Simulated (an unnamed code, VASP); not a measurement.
## ZrSe3 (ZrSe3 monolayer (from P2_1/m)): VASP beside the unnamed code

One calculation is typed for both programs; each brings its own data sets. How far apart do they land? The structure shown is the start of the unnamed-code relaxation below; VASP solves that cell, so the two are compared at the walk's first step.

Calculated with the unnamed code; plane waves, with VASP 6.6.1 beside it; PBE.

### 1. Set-up

The cell holds 8 atoms: 2 Zr and 6 Se. Cell: a = 3.749 Å, b = 5.411 Å, c = 36.197 Å, α = 90.0°, β = 90.0°, γ = 90.0°. Vacuum lies along c. The height across the vacuum is the one that the program set for its solve, not the one typed.

### 2. The unnamed code: relaxation, PBE

The unnamed code runs on its default PAW (the set named soft_2) files.

The two programs are compared at the cell with which this relaxation starts, whose forces are those of its first step.

input.yaml

```yaml
crystal:
  lattice:
    - [3.7488, 0.0, 0.0]
    - [0.0, 5.4109, 0.0]
    - [0.0, 0.0, 30.198726]
  atoms:
    - { symbol: Zr, position: [0.0, 0.0, 0.4516295] }
    - { symbol: Zr, position: [0.5, 0.4991099, 0.5483705] }
    - { symbol: Se, position: [0.0, 0.4998244, 0.4832564] }
    - { symbol: Se, position: [0.5, 0.9992855, 0.5167436] }
    - { symbol: Se, position: [0.0, 0.7194839, 0.6010819] }
    - { symbol: Se, position: [0.5, 0.779626, 0.3989181] }
    - { symbol: Se, position: [0.0, 0.2863478, 0.6026322] }
    - { symbol: Se, position: [0.5, 0.2127621, 0.3973678] }
  periodic: [true, true, false]
basis:
  ecutwfc: 420
  xc_grid: 2
hamiltonian:
  xc: pbe
kpoints:
  mp_grid: { grid: [9, 6, 1] }
scf:
  occupations: { method: fermi_dirac, width: 0.02 }
  max_iter: 100
relax:
  f_tol: 0.005
  max_steps: 60
  cell: {}
output:
  forces: true
checkpoint:
  write: "../cell.run"
  compress: false
  write_wavefunctions: false
  write_every: 100000
```

The run is started by

```
$ dft run input.yaml --threads 4 --pin off --max-ram 10362MiB --backend cpu --events-out ev --progress --plain --runs-dir out
```

Numbers of over 12 decimals in the logs are rounded to 6 here.

Log:

```text
Warning: crystal.periodic: the lattice vector that does not repeat stood 0.000° off the slab's normal, 30.199 Å along it as the deck builds it. The run solves the slab on a vector along the normal, 36.197 Å long, with every atom where it was (on the deck's vector they left 24.00 Å outside them, and the widest stretch free of ions among them is 1.59 Å). A fractional position that the run reports is one of the run's ce [...]
crystal.periodic: the lattice vector that does not repeat stood 0.000° off the slab's normal, 30.199 Å along it as the deck builds it. The run solves the slab on a vector along the normal, 36.197 Å long, with every atom where it was (on the deck's vector they left 24.00 Å outside them, and the widest stretch free of ions among them is 1.59 Å). A fractional position that the run reports is one of the run's cell, which [...]
Engine: dft, aarch64-unknown-linux-gnu
Pseudopotentials: kind: paw
Pseudopotential: Zr, paw, valence charge 12, recommended cutoff 420 eV (normal), Zr.paw
Pseudopotential: Se, paw, valence charge 16, recommended cutoff 420 eV (normal), Se.paw
Functional definition: PBE
  parameter kappa = 0.804
  parameter beta = 0.066725
  exchange = pbe_x(kappa = kappa, mu = beta*pi^2/3)
  correlation = pbe_c(beta = beta)
Crystal: 8 atoms, lattice volume = 734.243 Å³
Basis set: ecut = 420 eV, 14307 PW (Γ), exchange–correlation on 54×80×486 points (8 copies of the dense FFT grid, shifted against one another)
Bands: 72, of which v1, the nominal top of the filled ones, is band 60 counted from 1 (59 counted from 0)
Symmetry: 4 space group operations
Space group: P21/m (ITA 11), of the structure as read, at distance tolerance 9.0e-5 Å
k-points: 20 of 54
Non-local potential: Zr, projectors of the file, l = 0: 3, l = 1: 2, l = 2: 2, l = 3: 2
Non-local potential: Se, projectors of the file, l = 0: 2, l = 1: 2, l = 2: 3, l = 3: 1
PAW form: soft (Blöchl's): semilocal exchange-correlation on the pseudo side does not see the compensation charge
PAW one-centre angular grid: Zr, 590 points (default); XC on 64 Gauss nodes
PAW one-centre angular grid: Se, 590 points (default); XC on 64 Gauss nodes
Initial density: superposition of atomic densities (neutral atoms: chi_scale 0, normalization atom), corrected by the library's trained network
Initial wavefunctions: pseudopotential atomic-orbital guess
Functional: x = pbe(κ = 0.804, μ = 0.219515), c = pbe(β = 0.066725)
[...]
basis re-selected at this cell: Δ(F+E_penalty+E_count) = -3.838e-4 eV, ΔP = -0.001 N/m vs the last step (what re-selecting the basis moved, of the pressure what is left beyond the Pulay correction that the steps carried, after the strain that the cell walked since its last selection, with what the two solves' SCF thresholds leave and, on support functions, any second-order correction that the steps lacked; it is no m [...]
iter 1 solved again at ethr=5.80e-8 eV; its pass at ethr=3.10e-3 eV (dr2=6.96e-5 eV) is discarded
SCF iter   1: F=—  HF=-41190.693886 eV  |F-HF|=—  |Δ(HF+E_count)|=         —  Δρ=1.19e-4  dr2=7.20e-5  ethr=5.80e-8  ⟨swp⟩=3.5  Hψ=5197  notcnv=0  defer=1
preconditioner: auto → Resta (q_TF=auto, 2.010 Å⁻¹)  ε∞=2.2  [insulator: Δε(μ)=0.521 eV  Ē_g=8.384 eV  σ=0.020 eV  W_gap=1.00  n_scr=86 (ndim 8)  ℏωp=9.0 eV  f_vac=0.729  D(μ)=0.00/eV (n_scr^D=0)  ε∞_Penn≈2.2  vacuum switching on, ρ_ref=5.1e-3 e/Å³]
SCF iter   2: F=—  HF=-41190.693863 eV  |F-HF|=—  |Δ(HF+E_count)|=   2.34e-5  Δρ=5.59e-5  dr2=1.52e-5  ethr=5.80e-8  ⟨swp⟩=2.0  Hψ=1828  notcnv=0
SCF iter   3: F=—  HF=-41190.693866 eV  |F-HF|=—  |Δ(HF+E_count)|=   2.94e-6  Δρ=2.41e-5  dr2=1.90e-5  ethr=1.27e-8  ⟨swp⟩=3.1  Hψ=2327  notcnv=0
SCF iter   4: F=—  HF=-41190.693862 eV  |F-HF|=—  |Δ(HF+E_count)|=   3.72e-6  Δρ=7.40e-6  dr2=4.95e-7  ethr=1.27e-8  ⟨swp⟩=2.4  Hψ=1847  notcnv=0
SCF iter   5: F=—  HF=-41190.693805 eV  |F-HF|=—  |Δ(HF+E_count)|=   5.67e-5  Δρ=1.87e-6  dr2=5.22e-8  ethr=4.13e-10  ⟨swp⟩=3.5  Hψ=2222  notcnv=0
SCF iter   6: F=—  HF=-41190.693805 eV  |F-HF|=—  |Δ(HF+E_count)|=   5.07e-9  Δρ=6.74e-7  dr2=3.56e-9  ethr=4.35e-11  ⟨swp⟩=3.0  Hψ=2322  notcnv=0
SCF iter   7: F=-41190.693805 eV  HF=-41190.693805 eV  |F-HF|=8.88e-10  |Δ(HF+E_count)|=   2.07e-9  Δρ=2.15e-7  dr2=3.12e-10  ethr=1.37e-12  ⟨swp⟩=6.0  Hψ=5955  notcnv=0
SCF 7 converged in 7 iterations: F = -41190.693805 eV  dr2 = 3.12e-10
relax step   7: F+E_penalty+E_count = -41190.69380511 eV  Δ(F+E_penalty+E_count) = -1.473e-5 eV  max|allowed force component| = 5.497e-3 eV/Å  Δτ_max = 0.0043 Å  P = +0.026 N/m  Ω = 750.255 Å³  fix = [c, alpha, beta]  reactions: c +0.000 N/m; alpha +0.000 N/m/rad  (7 SCF iters, dr2 threshold 1.64e-9 eV, accepted)
[...]
relax step   8: F+E_penalty+E_count = -41190.69381572 eV  Δ(F+E_penalty+E_count) = -1.060e-5 eV  max|allowed force component| = 1.078e-3 eV/Å  Δτ_max = 0.0008 Å  P = +0.001 N/m  Ω = 750.433 Å³  energy of the carried Pulay correction = -3.986e-6 eV  fix = [c, alpha, beta]  reactions: c +0.000 N/m; alpha +0.000 N/m/rad  (5 SCF iters, dr2 threshold 3.09e-9 eV, accepted)
[...]
relax step   9: F+E_penalty+E_count = -41190.69381961 eV  Δ(F+E_penalty+E_count) = -3.893e-6 eV  max|allowed force component| = 1.073e-3 eV/Å  Δτ_max = 0.0000 Å  P = +0.001 N/m  Ω = 750.433 Å³  fix = [c, alpha, beta]  reactions: c +0.000 N/m; alpha +0.000 N/m/rad  stress off target by 1.89e-3 N/m on what of the cell is left free  SCF on the basis re-selected at this cell (its energy is not comparable with the rows above)  (7 SCF iters)
basis re-selected at this cell: Δ(F+E_penalty+E_count) = -3.893e-6 eV, ΔP = -0.000 N/m vs the last step (what re-selecting the basis moved, of the pressure what is left beyond the Pulay correction that the steps carried, after the strain that the cell walked since its last selection, with what the two solves' SCF thresholds leave and, on support functions, any second-order correction that the steps lacked; it is no m [...]
SCF converged after 7 iterations
Free energy (F): -41190.693820 eV
Harris-Foulkes:  -41190.693820 eV  (|F-HF|=1.72e-9)
Internal energy: -41190.693819 eV  (E = F + TS)
E sigma→0 (E₀):  -41190.693820 eV
Entropy (-TS):   -0.000000 eV (-0.000 meV/atom)
Fermi energy:    -5.068778 eV
--- Per-component energies (eV) ---
  E_band       = -4234.998597
  E_kinetic    = 1375.364632
  E_local      = -409102.730279  (includes V_loc(G=0)·N_el)
  E_nonlocal   = -3415.975355
  E_hartree    = 203363.802833
  E_xc         = -950.018263
  E_vxc        = -972.728756  (∫ρ·V_xc dr)
  E_paw        = -17375.197252  (= ΣΔE_a)
  E_vpaw       = 1153.467877  (= ΣTr[D̂ρ^β])
  E_aug_tail   = -0.003555  (compensation charges beyond the density's cutoff)
  E_ewald      = 184914.063420
  E_smearing   = -0.000000  (= −TS)
  E_closure    = 0.000000  (closes the sum)
  Σ components = -41190.693820   (vs F -41190.693820, Δ=0.00e0)
--- Forces (eV/Å), atoms counted from 1 ---
  atom   1  Zr     0.00000000     0.00024804     0.00107303
  atom   2  Zr     0.00000000    -0.00024804    -0.00107303
  atom   3  Se     0.00000000    -0.00009038     0.00038050
  atom   4  Se     0.00000000     0.00009038    -0.00038050
  atom   5  Se     0.00000000    -0.00059126     0.00026938
  atom   6  Se     0.00000000     0.00059126    -0.00026938
  atom   7  Se     0.00000000     0.00055169     0.00015514
  atom   8  Se     0.00000000    -0.00055169    -0.00015514
  max |Σ_I F_I| component: 5.42e-20 eV/Å
--- 2D stress c σ (N/m, compression-positive) ---
        0.001011      -0.000000       0.000000
       -0.000000       0.001890      -0.000000
        0.000000      -0.000000       0.000000
  P = ½ c Tr σ = 0.0015 N/m
--- Relaxed structure (7 steps of the walk, 6 accepted, 2 SCFs on fresh bases) ---
  F+E_penalty+E_count = -41190.69381961 eV   max|allowed force component| = 1.073e-3 eV/Å   (the final SCF, on the basis selected at the relaxed cell)
  cell:  # Å, volume = 750.4328 Å³
    - [3.779945, 0.0, 0.0]
    - [0.0, 5.484644, 0]
    - [0.0, 0, 36.197447]
  atoms:
    - { symbol: Zr, position: [0.0, -0.000459295, 0.376170] }
    - { symbol: Zr, position: [0.5, 0.499569, 0.458107] }
    - { symbol: Se, position: [0.0, 0.499551, 0.402918] }
    - { symbol: Se, position: [0.5, 0.999559, 0.431359] }
    - { symbol: Se, position: [0.0, 0.716059, 0.503118] }
    - { symbol: Se, position: [0.5, 0.783051, 0.331160] }
    - { symbol: Se, position: [0.0, 0.283111, 0.503124] }
    - { symbol: Se, position: [0.5, 0.215999, 0.331154] }
```

Run time: 2.3 min. Hardware: 4 threads of Arm Neoverse V1, shared host; peak memory 1.9 GiB.

### 3. VASP: single point, PBE, start cell

The same cell, functional, mesh and smearing now go to VASP, with its own data sets.

Lines of VASP's logs that name or quote its potential files are left out.

INCAR

```
SYSTEM = ZrSe3
PREC = Accurate
ENCUT = 400
EDIFF = 1E-06
NELM = 120
ISMEAR = -1
SIGMA = 0.02
LREAL = .FALSE.
ALGO = Normal
GGA = PE
NBANDS = 38
LASPH = .TRUE.
LORBIT = 11
LWAVE = .FALSE.
LCHARG = .FALSE.
ISIF = 2
LDIPOL = .TRUE.
IDIPOL = 3
DIPOL = 0.5 0.5 0.417
LVHAR = .TRUE.
GGA_COMPAT = .FALSE.
EFERMI = MIDGAP
NELMDL = -8
KPAR = 2
```

POSCAR

```
ZrSe3
1.0
    3.7488000000      0.0000000000      0.0000000000
    0.0000000000      5.4109000000      0.0000000000
    0.0000000000      0.0000000000     36.1974470000
Zr Se
2 6
Direct
    0.0000000000      0.0000000000      0.3767844732
    0.5000000000      0.4991099447      0.4574933144
    0.0000000000      0.4998244285      0.4031700910
    0.5000000000      0.9992855163      0.4311076966
    0.0000000000      0.7194838197      0.5014692887
    0.5000000000      0.7796259402      0.3328084989
    0.0000000000      0.2863477425      0.5027626672
    0.5000000000      0.2127620174      0.3315151204
```

KPOINTS

```
Automatic mesh
0
Gamma
9 6 1
0 0 0
```

The projector-augmented-wave data sets are Zr_sv and Se (PBE family, release 64).

The run is started by

```
$ mpirun -np 2 vasp_std
```

Log:

```text
[banner, memory and clock lines left out]
running    2 mpi-ranks, on    1 nodes
 distrk:  each k-point on    1 cores,    2 groups
 distr:  one band on    1 cores,    1 groups

 POSCAR found type information on POSCAR ZrSe
 POSCAR found :  2 types and       8 ions
 LDA part: xc-table for (Slater+PW92), standard interpolation
 POSCAR, INCAR and KPOINTS ok, starting setup
 FFT: planning ... GRIDC
 FFT: planning ... GRID_SOFT
 FFT: planning ... GRID
 WAVECAR not read
 entering main loop
       N       E                     dE             d eps       ncg     rms          rms(c)
DAV:   1     0.503855096842E+03    0.50386E+03   -0.20814E+04  1848   0.963E+02
DAV:   2     0.195202358828E+02   -0.48433E+03   -0.47526E+03  2220   0.247E+02
DAV:   3    -0.443178296216E+02   -0.63838E+02   -0.63567E+02  2002   0.896E+01
DAV:   4    -0.491102047710E+02   -0.47924E+01   -0.47795E+01  2594   0.200E+01
DAV:   5    -0.492071938129E+02   -0.96989E-01   -0.96924E-01  2186   0.287E+00
DAV:   6    -0.492093128044E+02   -0.21190E-02   -0.21186E-02  2312   0.463E-01
DAV:   7    -0.492093786710E+02   -0.65867E-04   -0.65860E-04  2330   0.706E-02
DAV:   8    -0.492093813800E+02   -0.27090E-05   -0.27088E-05  2200   0.135E-02    0.202E+01
DAV:   9    -0.467151185599E+02    0.24943E+01   -0.86324E+00  1756   0.119E+01    0.845E+00
DAV:  10    -0.465484402163E+02    0.16668E+00   -0.12454E+00  2246   0.453E+00    0.307E+00
DAV:  11    -0.465492862581E+02   -0.84604E-03   -0.22023E-01  1918   0.197E+00    0.813E-01
DAV:  12    -0.465445117801E+02    0.47745E-02   -0.28820E-02  2150   0.753E-01    0.354E-01
DAV:  13    -0.465437503104E+02    0.76147E-03   -0.62065E-03  2012   0.360E-01    0.125E-01
DAV:  14    -0.465435776544E+02    0.17266E-03   -0.65240E-04  2000   0.100E-01    0.519E-02
[...]
DAV:  19    -0.465440171672E+02   -0.14634E-03   -0.18272E-05  1638   0.102E-02    0.375E-03
DAV:  20    -0.465440488816E+02   -0.31714E-04   -0.15291E-06  1434   0.405E-03    0.217E-03
DAV:  21    -0.465441067121E+02   -0.57830E-04   -0.12944E-06  1366   0.275E-03    0.941E-04
DAV:  22    -0.465441303382E+02   -0.23626E-04   -0.49153E-07  1304   0.160E-03    0.951E-04
DAV:  23    -0.465441464989E+02   -0.16161E-04   -0.34723E-07  1234   0.153E-03    0.381E-04
DAV:  24    -0.465441492011E+02   -0.27022E-05   -0.46713E-08  1084   0.682E-04    0.208E-04
DAV:  25    -0.465441514383E+02   -0.22372E-05   -0.34570E-08  1054   0.456E-04    0.746E-05
DAV:  26    -0.465441523823E+02   -0.94402E-06   -0.14327E-08   978   0.293E-04
   1 F= -.46544152E+02 E0= -.46544152E+02  d E =-.576351E-07
```

OUTCAR, selected parts (step 3):

```text
ion  position               nearest neighbor table
   1  0.000  0.000  0.377-   4 2.72   4 2.72   6 2.73   6 2.73   8 2.74   8 2.74   3 2.87   3 2.87

  LATTYP: Found a simple orthorhombic cell.
 ALAT       =     3.7488000000
 B/A-ratio  =     1.4433685446
 C/A-ratio  =     9.6557423709

 Subroutine GETGRP returns: Found  4 space group operations
 (whereof  2 operations were pure point group operations)

The static configuration has the point symmetry C_1h.
 The point group associated with its full space group is C_2h.

 Found     20 irreducible k-points:

   k-points           NKPTS =     20   k-points in BZ     NKDIM =     20   number of bands    NBANDS=     38

   dimension x,y,z NGX =    24 NGY =   36 NGZ =  240
   dimension x,y,z NGXF=    48 NGYF=   72 NGZF=  480

   ENCUT  =  400.0 eV  29.40 Ry    5.42 a.u.   6.11  8.82 59.03*2*pi/ulx,y,z

   NELECT =      60.0000    total number of electrons

 k-points in reciprocal lattice and weights: Automatic mesh
   0.00000000  0.00000000  0.00000000       0.019
   0.11111111  0.00000000  0.00000000       0.037
   0.22222222  0.00000000  0.00000000       0.037
   0.33333333  0.00000000  0.00000000       0.037
   0.44444444  0.00000000  0.00000000       0.037
   0.00000000  0.16666667  0.00000000       0.037
   0.11111111  0.16666667  0.00000000       0.074
   0.22222222  0.16666667  0.00000000       0.074
   0.33333333  0.16666667  0.00000000       0.074
[...]
0.33333333  0.50000000  0.00000000       0.037
   0.44444444  0.50000000  0.00000000       0.037

 dipolmoment           0.000000      0.000000      0.000000 electrons x Angstroem

 average (electrostatic) potential at core
       1 -86.6910       2 -86.6910       3 -60.2631       4 -60.2631       5 -61.0574
       6 -61.0574       7 -61.0416       8 -61.0416

 E-fermi :  -2.4290

 k-point     1 :       0.0000    0.0000    0.0000
  band No.  band energies     occupation
    ...
     26      -3.4054      2.00000
     27      -3.3350      2.00000
     28      -3.2291      2.00000
     29      -2.7707      2.00000
     30      -2.7051      2.00000
     31      -2.0509      0.00000
     32      -1.4979      0.00000
     33       0.0675      0.00000
     34       0.2055      0.00000
     35       0.4376      0.00000
    ...

 k-point     2 :       0.1111    0.0000    0.0000
  band No.  band energies     occupation
    ...
     26      -3.5453      2.00000
     27      -3.5229      2.00000
     28      -3.3599      2.00000
     29      -3.3335      2.00000
     30      -2.9491      2.00000
     31      -1.7036      0.00000
     32      -1.0855      0.00000
     33       0.2164      0.00000
     34       0.2714      0.00000
     35       0.4322      0.00000
    ...

 k-point     3 :       0.2222    0.0000    0.0000
  band No.  band energies     occupation
    ...
     26      -3.9685      2.00000
     27      -3.7669      2.00000
     28      -3.6907      2.00000
     29      -3.5643      2.00000
     30      -3.4550      2.00000
     31      -1.0675      0.00000
     32      -0.5987      0.00000
     33       0.1130      0.00000
     34       0.2478      0.00000
     35       0.4066      0.00000
    ...

  Total        2.9462332      4.3512496      2.9791820      0.0000000     -0.0618981      0.0000000
  in kB        6.4289194      9.4947790      6.5008164      0.0000000     -0.1350666      0.0000000
  external PRESSURE =       7.4748383 kB  Pullay stress =       0.0000000 kB

  energy-cutoff  :      400.00
  volume of cell :      734.24
      direct lattice vectors                 reciprocal lattice vectors
     3.748800000  0.000000000  0.000000000     0.266752027  0.000000000  0.000000000
     0.000000000  5.410900000  0.000000000     0.000000000  0.184812138  0.000000000
     0.000000000  0.000000000 36.197447000     0.000000000  0.000000000  0.027626258

 POSITION                                       TOTAL-FORCE (eV/Angst)
 -----------------------------------------------------------------------------------
      0.00000      0.00000     13.63864         0.000000     -0.006315     -0.067557
      1.87440      2.70063     16.56009         0.000000      0.006315      0.067557
      0.00000      2.70450     14.59373         0.000000     -0.027917     -0.217010
      1.87440      5.40703     15.60500         0.000000      0.027917      0.217010
      0.00000      3.89306     18.15191         0.000000      0.447689      0.217758
      1.87440      4.21848     12.04682         0.000000     -0.447689     -0.217758
      0.00000      1.54940     18.19872         0.000000     -0.458720      0.213995
      1.87440      1.15123     12.00000         0.000000      0.458720     -0.213995
 -----------------------------------------------------------------------------------
    total drift:                                0.000000      0.000657      0.000011

  FREE ENERGIE OF THE ION-ELECTRON SYSTEM (eV)
  ---------------------------------------------------
  free  energy   TOTEN  =       -46.5441523823 eV

  energy  without entropy=      -46.5441523247  energy(sigma->0) =      -46.54415235

 vacuum level on the upper side and lower side of the slab         2.587         2.587

 total charge
# of ion       s       p       d       tot
------------------------------------------
    1        2.152   5.994   1.545   9.690
    2        2.152   5.994   1.545   9.690
    3        1.446   2.431   0.031   3.908
    4        1.446   2.431   0.031   3.908
    5        1.486   2.305   0.049   3.841
    6        1.486   2.305   0.049   3.841
    7        1.487   2.302   0.048   3.837
    8        1.487   2.302   0.048   3.837
--------------------------------------------------
tot         13.142  26.064   3.345  42.551

[... 3 further parts left out ...]
```

### 4. Side by side

Known differences besides the potentials themselves: the unnamed code cuts the interaction across the vacuum, VASP repeats the sheet with a dipole correction (LDIPOL); the data sets hold 120 valence electrons in the unnamed code (on its default PAW (the set named soft_2) files) and 60 in VASP; the cutoff is 420 eV in the unnamed code and 400 eV in VASP. Total energies have different zeros and are not compared.

Forces (eV/Å; atoms numbered as in POSCAR):

```csv
atom,"unnamed code x, y, z","VASP x, y, z"
Zr1,"0.000, -0.007, -0.071","0.000, -0.006, -0.068"
Zr2,"0.000, 0.007, 0.071","0.000, 0.006, 0.068"
Se3,"0.000, -0.028, -0.207","0.000, -0.028, -0.217"
Se4,"0.000, 0.028, 0.207","0.000, 0.028, 0.217"
Se5,"0.000, 0.401, 0.208","0.000, 0.448, 0.218"
Se6,"0.000, -0.401, -0.208","0.000, -0.448, -0.218"
Se7,"0.000, -0.413, 0.203","0.000, -0.459, 0.214"
Se8,"0.000, 0.413, -0.203","0.000, 0.459, -0.214"
```

The forces differ by 20 meV/Å r.m.s., which is 9.1 % of the r.m.s. force of 0.215 eV/Å (both taken over all components). Where the cell holds vacuum, a pressure given here is an average over it and none of the material.

### 5. Outcome

```yaml
r_m_s_force_difference_single_point_pbe_start_cell: 9.1 % of the r.m.s. force
```

In words: The r.m.s. force difference is 9.1 % of the r.m.s. force (single point, PBE, start cell), beyond the 3 % picked in this series as the mark of a large difference. The data sets hold unlike numbers of valence electrons (120 in the unnamed code and 60 in VASP), so part of the differences may come from the potentials. What causes the difference of the single point, PBE, start cell pair stays open here. Such differences can come from data sets, numerical settings and the points named under the comparisons, not from the functional's error against experiment.

[Lines on the potential files, build, host, timing and source positions are cut from VASP's logs without a mark.]

[Logs are printed without paths, hosts, clocks, repeated set-up lines and the standing remarks that a program may print on its own settings, such as how far it seeks lower states.]

[Hosts, paths, dates, database ids (printed as entryN), source tags and the programs' standing remarks are cut or masked in the printed files.]

[VASP runs that did not converge can be left out without a line of their own.]
